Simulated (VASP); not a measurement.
# K7Be2P4 (a cell with a defect) in VASP: further runs

The runs below take K7Be2P4 (a cell with a defect) through single point, with PBE.

All numbers are computed with VASP 6.6.1; they aren't measurements. Logs are shortened: lines on timing, memory, paths and dates and some standing lists are left out, and cuts for length are marked.

## (1) The structure

The cell holds a defect, 13 atoms: a = 5.618 Å, b = 11.235 Å, c = 9.025 Å, α = 108.13°, β = 90.00°, γ = 120.00°.

## (2) Single point, PBE

INCAR

```
SYSTEM = K7Be2P4
PREC = Accurate ; ENCUT = 520
EDIFF = 1E-7 ; ISMEAR = 1
SIGMA = 0.15 ; LREAL = .FALSE.
LASPH = .TRUE. ; NELM = 60
ALGO = Fast ; ISIF = 2
LWAVE = .FALSE. ; LCHARG = .FALSE.
GGA = PE ; NBANDS = 56
```

KPOINTS

```
Automatic mesh
0
G
  3 2 2
  0 0 0
```

POSCAR

```
K7Be2P4
1.0
    5.6175939400      0.0000000000      0.0000000000
   -5.6175939400      9.7299581100     -0.0000019300
    0.0000000000     -3.2433177000      8.4216966400
P K Be
4 7 2
Direct
    0.0969307106      0.0971701370      0.2372645647
    0.9116157537      0.4118179701      0.7431127078
    0.0576090790      0.5569685966      0.2126397033
    0.9192597095      0.9194909473      0.7669844986
    0.4069168030      0.4064205052      0.1591023569
    0.6283813330      0.1287542631      0.8958858970
    0.1817696604      0.1818040168      0.6162530631
    0.7934648094      0.2936351617      0.3688931933
    0.3786395943      0.8787793392      0.1902499893
    0.6219313286      0.6222449860      0.8617582075
    0.2253999403      0.7252347504      0.5969164664
    0.0045823744      0.0048712882      0.0026449551
   -0.0121203160      0.4877458242     -0.0216483764
```

Potentials or basis: VASP PAW PBE potentials, release 64 (P, K_sv, Be).

Launch:

```bash
$ cat potpaw_PBE.64/P/POTCAR potpaw_PBE.64/K_sv/POTCAR potpaw_PBE.64/Be/POTCAR > POTCAR
$ mpirun -np 1 vasp_std > vasp.out
```

OUTCAR:

```text
SYSTEM = K7Be2P4
   PREC = Accurate
   ENCUT = 520
   EDIFF = 1E-7
   ISMEAR = 1
   LREAL = .FALSE.
   LASPH = .TRUE.
   NELM = 60
   ISIF = 2
   GGA = PE

 ion  position               nearest neighbor table
   1  0.097  0.097  0.237-  12 1.98   7 3.22   5 3.33   8 3.36   8 3.37
   2  0.912  0.412  0.743-  13 1.98   8 3.15
   3  0.058  0.557  0.213-  13 1.97   5 3.12   5 3.12   9 3.21  11 3.26   8 3.34
   4  0.919  0.919  0.767-  12 1.99   7 3.30  10 3.30
   5  0.407  0.406  0.159-   3 3.12   3 3.12   1 3.33   8 3.76   8 3.77
   6  0.628  0.129  0.896-
   7  0.182  0.182  0.616-   1 3.22   4 3.30
   8  0.793  0.294  0.369-   2 3.15   3 3.34   1 3.36   1 3.37   5 3.76   5 3.77   9 3.77
   9  0.379  0.879  0.190-   3 3.21   8 3.77
  10  0.622  0.622  0.862-   4 3.30
  11  0.225  0.725  0.597-   3 3.26
  12  0.005  0.005  0.003-   1 1.98   4 1.99
  13  0.988  0.488  0.978-   3 1.97   2 1.98

  LATTYP: Found a simple monoclinic cell.
 ALAT       =     9.0246376104
 B/A-ratio  =     0.6224730768
 C/A-ratio  =     1.0781549941
 COS(beta)  =    -0.3593849981

  Lattice vectors:

 A1 = (   0.0000000000,  -3.2433177000,   8.4216966400)
 A2 = (   5.6175939400,   0.0000000000,   0.0000000000)
 A3 = (   0.0000000000,   9.7299581100,  -0.0000019300)

Analysis of symmetry for initial positions (statically):
=====================================================================
 Subroutine PRICEL returns:
 Original cell was already a primitive cell.

 Routine SETGRP: Setting up the symmetry group for a
 simple monoclinic supercell.

 Subroutine GETGRP returns: Found  1 space group operations
 (whereof  1 operations were pure point group operations)
 out of a pool of  4 trial point group operations.

The static configuration has the point symmetry C_1 .

Analysis of symmetry for dynamics (positions and initial velocities):
=====================================================================
 Subroutine PRICEL returns:
 Original cell was already a primitive cell.

 Routine SETGRP: Setting up the symmetry group for a
 simple monoclinic supercell.

 Subroutine GETGRP returns: Found  1 space group operations
 (whereof  1 operations were pure point group operations)
 out of a pool of  4 trial point group operations.

The dynamic configuration has the point symmetry C_1 .

 Subroutine INISYM returns: Found  1 space group operations
[... 138 lines left out ...]
   EFERMI =   0.00;   METHOD = LEGACY
   ISMEAR =     1;   SIGMA  =   0.15  broadening in eV -4-tet -1-fermi 0-gaus
   EFERMI_NEDOS =   21; number of points for ismear=-14 and -15
   IALGO  =     68    algorithm
   IMIX   =      4    mixing-type and parameters
     AMIX     =   0.40;   BMIX     =  1.00
     AMIX_MAG =   1.60;   BMIX_MAG =  1.00
  volume/ion in A,a.u.               =      35.41       238.95
  Fermi-wavevector in a.u.,A,eV,Ry     =   0.939495  1.775387 12.009184  0.882650
  Thomas-Fermi vector in A             =   2.066812
   LORBIT       =      0    0 simple, 1 ext, 2 COOP (PROOUT), +10 PAW based schemes
   GGA     = PE    functional components
   LHFCALC =     F    Hartree Fock is set to
   AEXX    =    0.0000 exact exchange contribution
   IVDW    =     0    specifies the selected vdW correction
   LEPSILON=     F    determine dielectric tensor
   LRPA    =     F    only Hartree local field effects (RPA)
 non-spin polarized calculation
 RMM-DIIS sequential band-by-band and
 Methfessel and Paxton  Order N= 1 SIGMA  =   0.15
  energy-cutoff  :      520.00
  volume of cell :      460.32
 maximum number of plane-waves:     12430
 NGX is ok and might be reduce to    42
   NGX = 21   NGY = 41   NGZ = 33

 number of electron      86.9999999 magnetization

 Free energy of the ion-electron system (eV)
  ---------------------------------------------------
  ext. energy  EPLUGINS =         0.00000000
  ---------------------------------------------------
  free energy    TOTEN  =       -40.21525141 eV

  energy without entropy =      -40.17246649  energy(sigma->0) =      -40.20098977

 E-fermi :   0.2175     XC(G=0):  -6.9732

 val. band max:        0.2133043494   @ k =   0.3333   0.0000   0.5000
 cond. band min:       0.2191097285   @ k =   0.0000   0.5000   0.0000
 fundamental gap:      0.0058053790
 Fermi energy:         0.2174825219

 k-point     1 :       0.0000    0.0000    0.0000
  band No.  band energies     occupation
      1     -30.2032      2.00000
      2     -30.1589      2.00000
      3     -30.1462      2.00000
      4     -30.1356      2.00000
      5     -30.0306      2.00000
      6     -30.0037      2.00000
[... 453 lines left out ...]
     54       4.2981      0.00000
     55       4.8851      0.00000
 [bands above 55 left out]

------------------------ aborting loop because EDIFF is reached ----------------------------------------

  FORCE on cell =-STRESS in cart. coord.  units (eV):
  Direction    XX          YY          ZZ          XY          YZ          ZX
  --------------------------------------------------------------------------------------
  -------------------------------------------------------------------------------------
  Total       -0.6586229     -0.1058724      1.3572807      0.0344372     -0.1336950     -0.0040903
  in kB       -2.2923796     -0.3684959      4.7241031      0.1198610     -0.4653342     -0.0142366
  external PRESSURE =       0.6877425 kB  Pullay stress =       0.0000000 kB

 VOLUME and BASIS-vectors are now :
 -----------------------------------------------------------------------------
  energy-cutoff  :      520.00
  volume of cell :      460.32
      direct lattice vectors                 reciprocal lattice vectors
     5.617593940  0.000000000  0.000000000     0.178012154  0.102775373  0.039580289
    -5.617593940  9.729958110 -0.000001930     0.000000000  0.102775373  0.039580289
     0.000000000 -3.243317700  8.421696640     0.000000000  0.000000024  0.118740928

 POSITION                                       TOTAL-FORCE (eV/Angst)
 -----------------------------------------------------------------------------------
     -0.00135      0.17594      1.99817        -0.000822     -0.002900     -0.003389
      2.80766      1.59682      6.25827         0.000344      0.000317      0.003973
     -2.80520      4.72962      1.79079         0.000295      0.004851     -0.000934
     -0.00130      6.45903      6.45931         0.000012     -0.000995     -0.001209
      0.00279      3.43844      1.33991         0.000169     -0.004308     -0.003376
      2.80670     -1.65287      7.54488        -0.000590     -0.003197      0.000373
     -0.00019     -0.22976      5.18990         0.000226      0.000904      0.004437
      2.80784      1.66062      3.10671        -0.000485     -0.000847     -0.002877
     -2.80958      7.93345      1.60223         0.000707      0.003105      0.000784
     -0.00176      3.25946      7.25746        -0.000626     -0.001377      0.000517
     -2.80787      5.12051      5.02705         0.000423     -0.000352      0.002771
     -0.00162      0.03882      0.02228         0.000479      0.001858     -0.000016
      2.80955      1.57264      8.23938        -0.000130      0.002941     -0.001055
 -----------------------------------------------------------------------------------
    total drift:                                0.000032     -0.000065     -0.000755

  FREE ENERGIE OF THE ION-ELECTRON SYSTEM (eV)
  ---------------------------------------------------
  free  energy   TOTEN  =       -40.2152514065 eV

  energy  without entropy=      -40.1724664866  energy(sigma->0) =      -40.20098977
```

It took 6.3 min on 1 thread of Intel Xeon 6975P-C (Granite Rapids), shared host; peak memory 0.62 GiB.

What came out:

```
Free energy            : -40.2153 eV
Pressure               : 0.1 GPa
Largest force          : 0.005 eV/Å
Band gap on the k mesh : none (metal or under the smearing width)
```

Forces on the atoms (eV/Å):
```
P   -0.001 -0.003 -0.003
P    0.000  0.000  0.004
P    0.000  0.005 -0.001
P    0.000 -0.001 -0.001
K    0.000 -0.004 -0.003
K   -0.001 -0.003  0.000
K    0.000  0.001  0.004
K    0.000 -0.001 -0.003
K    0.001  0.003  0.001
K   -0.001 -0.001  0.001
K    0.000  0.000  0.003
Be   0.000  0.002  0.000
Be   0.000  0.003 -0.001
```

Levels at points of the mesh, in eV from the Fermi level:
| k point | band 41 | band 42 | band 43 | band 44 | band 45 | band 46 | band 47 | band 48 |
| --- | --- | --- | --- | --- | --- | --- | --- | --- |
| (0.00, 0.00, 0.00) | -0.58 | -0.06 | -0.03 | 0.01 | 1.29 | 2.54 | 2.91 | 3.18 |
| (0.00, 0.50, 0.00) | -0.37 | -0.28 | -0.05 | 0.00 | 2.21 | 2.30 | 2.77 | 2.93 |
| (0.00, 0.00, 0.50) | -0.48 | -0.08 | -0.07 | -0.01 | 2.06 | 2.33 | 2.57 | 2.89 |
| (0.00, 0.50, 0.50) | -0.37 | -0.23 | -0.06 | -0.02 | 2.53 | 2.61 | 2.70 | 2.81 |

Caveat: the k mesh is coarse (spacing up to 0.44 Å⁻¹), so the values aren't converged.

## (3) Single point, PBE

INCAR

```
  PREC = Accurate
  ENCUT = 520
  EDIFF = 1E-7
  ISMEAR = 1
  SIGMA = 0.15
  LREAL = F
  LASPH = T
  NELM = 60
  ALGO = Fast
  ISIF = 2
  LWAVE = F
  LCHARG = F
  GGA = PE
  NBANDS = 56
```

KPOINTS

```
regular mesh
0
Gamma
  3 2 2
```

POSCAR

```
K7Be2P4
1.0
    5.6175939400      0.0000000000      0.0000000000
   -5.6175939400      9.7299581100     -0.0000019300
    0.0000000000     -3.2433177000      8.4216966400
P K Be
4 7 2
Direct
    0.1214046941      0.0959719196      0.2444039810
    0.8925740878      0.4114949944      0.7421789292
    0.0672752899      0.5532377908      0.2096832911
    0.8944697785      0.9291641694      0.7761433441
    0.4070825772      0.3956468984      0.1425863237
    0.6141641973      0.1297970413      0.8967538933
    0.1787425056      0.1871726272      0.6203440452
    0.8145726413      0.2950527132      0.3710396732
    0.3950621384      0.8739053992      0.1736166415
    0.6024335415      0.6219433176      0.8482374165
    0.1694731203      0.7401635323      0.5764458916
    0.0041498734      0.0084438826      0.0109984983
   -0.0155749924      0.4868550569     -0.0236735030
```

Potentials or basis: VASP PAW PBE potentials, release 64 (P, K_sv, Be).

Launch:

```bash
$ cat potpaw_PBE.64/P/POTCAR potpaw_PBE.64/K_sv/POTCAR potpaw_PBE.64/Be/POTCAR > POTCAR
$ mpirun -np 1 vasp_std > vasp.out
```

OUTCAR:

```text
PREC = Accurate
   ENCUT = 520
   EDIFF = 1E-7
   ISMEAR = 1
   LREAL = F
   LASPH = T
   NELM = 60
   ISIF = 2
   GGA = PE

 ion  position               nearest neighbor table
   1  0.121  0.096  0.244-  12 1.98   7 3.19   8 3.34   5 3.36
   2  0.893  0.411  0.742-  13 1.97   8 3.13
   3  0.067  0.553  0.210-  13 1.97   5 3.14   5 3.17  11 3.19   9 3.25   8 3.33
   4  0.894  0.929  0.776-  12 1.99  10 3.28   6 3.28   7 3.29  11 3.32
   5  0.407  0.396  0.143-   3 3.14   3 3.17   1 3.36   8 3.78
   6  0.614  0.130  0.897-   4 3.28
   7  0.179  0.187  0.620-   1 3.19   4 3.29
   8  0.815  0.295  0.371-   2 3.13   3 3.33   1 3.34   5 3.78
   9  0.395  0.874  0.174-   3 3.25
  10  0.602  0.622  0.848-   4 3.28
  11  0.169  0.740  0.576-   3 3.19   4 3.32
  12  0.004  0.008  0.011-   1 1.98   4 1.99
  13  0.984  0.487  0.976-   3 1.97   2 1.97

  LATTYP: Found a simple monoclinic cell.
 ALAT       =     9.0246376104
 B/A-ratio  =     0.6224730768
[... 226 lines left out ...]
      5     -29.9839      2.00000
      6     -29.9412      2.00000
[... 453 lines left out ...]
     54       4.2591      0.00000
     55       4.8809      0.00000
 [bands above 55 left out]

------------------------ aborting loop because EDIFF is reached ----------------------------------------

  FORCE on cell =-STRESS in cart. coord.  units (eV):
  Direction    XX          YY          ZZ          XY          YZ          ZX
  --------------------------------------------------------------------------------------
  -------------------------------------------------------------------------------------
  Total       -0.7353947     -0.0569027      2.2467802      0.0042010     -0.1037766     -0.1828449
  in kB       -2.5595887     -0.1980535      7.8200637      0.0146218     -0.3612013     -0.6364036
  external PRESSURE =       1.6874738 kB  Pullay stress =       0.0000000 kB

 VOLUME and BASIS-vectors are now :
 -----------------------------------------------------------------------------
  energy-cutoff  :      520.00
  volume of cell :      460.32
      direct lattice vectors                 reciprocal lattice vectors
     5.617593940  0.000000000  0.000000000     0.178012154  0.102775373  0.039580289
    -5.617593940  9.729958110 -0.000001930     0.000000000  0.102775373  0.039580289
     0.000000000 -3.243317700  8.421696640     0.000000000  0.000000024  0.118740928

 POSITION                                       TOTAL-FORCE (eV/Angst)
 -----------------------------------------------------------------------------------
      0.14287      0.14112      2.05830        -0.004284      0.015043     -0.022732
      2.70251      1.59671      6.25041        -0.007891      0.018120     -0.017521
     -2.72994      4.70291      1.76589        -0.025401      0.017505      0.020499
     -0.19490      6.52345      6.53644        -0.016794     -0.021922     -0.049100
      0.06424      3.38718      1.20082        -0.021259      0.022274      0.029617
      2.72098     -1.64554      7.55219        -0.008818      0.007206      0.012113
     -0.04736     -0.19079      5.22435         0.000974     -0.018136     -0.010151
      2.91845      1.66745      3.12478        -0.018285      0.001767     -0.018437
     -2.68995      7.93997      1.46214        -0.025086     -0.002651      0.021377
     -0.10960      3.30038      7.14360         0.005768     -0.006923      0.004059
     -3.20591      5.33216      4.85465         0.149175     -0.048976      0.083751
     -0.02412      0.04649      0.09263        -0.017309     -0.005437     -0.057611
      2.79515      1.57054      8.22232        -0.010791      0.022129      0.004135
 -----------------------------------------------------------------------------------
    total drift:                                0.000074     -0.000244     -0.000213

  FREE ENERGIE OF THE ION-ELECTRON SYSTEM (eV)
  ---------------------------------------------------
  free  energy   TOTEN  =       -40.1550373877 eV

  energy  without entropy=      -40.1121711864  energy(sigma->0) =      -40.14074865
```

stdout:

```text
[... 43 lines left out ...]
 num prob  num prob  num prob  num prob  num prob  num prob  num prob  num prob  num prob  num prob  num prob  num prob  num prob  num prob  num prob  num prob  num prob  num prob  num prob  num prob  num prob  num prob  num prob  num prob  num prob  num prob  num prob  num prob  num prob  num prob  num prob  num prob  num prob  num prob  num prob  num prob  num prob  num prob  num prob  num prob  num prob  num prob  num prob  num prob  num prob  num prob  num prob  num prob  num prob  num prob  num prob  num prob  num prob  num prob  num prob  num prob  num prob  num prob  num prob  num prob  num prob  num prob  num prob  num prob  num prob  num prob  num prob  num prob  num prob RMM:  29    -0.401550373877E+02   -0.33264E-07   -0.61066E-07   925   0.249E-03
```

It took 6.8 min on 1 thread of Intel Xeon 6975P-C (Granite Rapids), shared host; peak memory 0.61 GiB.

Results:

```
Free energy            : -40.1550 eV
Pressure               : 0.2 GPa
Largest force          : 0.178 eV/Å
Band gap on the k mesh : none (metal or under the smearing width)
```

Forces in eV/Å, atoms in the order of the input:
```
P   -0.004  0.015 -0.023
P   -0.008  0.018 -0.018
P   -0.025  0.018  0.020
P   -0.017 -0.022 -0.049
K   -0.021  0.022  0.030
K   -0.009  0.007  0.012
K    0.001 -0.018 -0.010
K   -0.018  0.002 -0.018
K   -0.025 -0.003  0.021
K    0.006 -0.007  0.004
K    0.149 -0.049  0.084
Be  -0.017 -0.005 -0.058
Be  -0.011  0.022  0.004
```

Stress tensor (GPa, compression positive):
```
-0.26  0.00 -0.06
 0.00 -0.02 -0.04
-0.06 -0.04  0.78
```

Levels at points of the mesh, in eV from the Fermi level:
```tsv
k point	band 41	band 42	band 43	band 44	band 45	band 46	band 47	band 48
(0.00, 0.00, 0.00)	-0.56	-0.06	-0.03	0.00	1.29	2.58	2.89	3.21
(0.00, 0.50, 0.00)	-0.37	-0.26	-0.05	0.00	2.21	2.27	2.80	3.00
(0.00, 0.00, 0.50)	-0.48	-0.08	-0.06	-0.01	2.06	2.39	2.53	2.88
(0.00, 0.50, 0.50)	-0.36	-0.23	-0.06	-0.03	2.55	2.60	2.73	2.84
```

Caveat: the k mesh is coarse (spacing up to 0.44 Å⁻¹), so the values aren't converged.
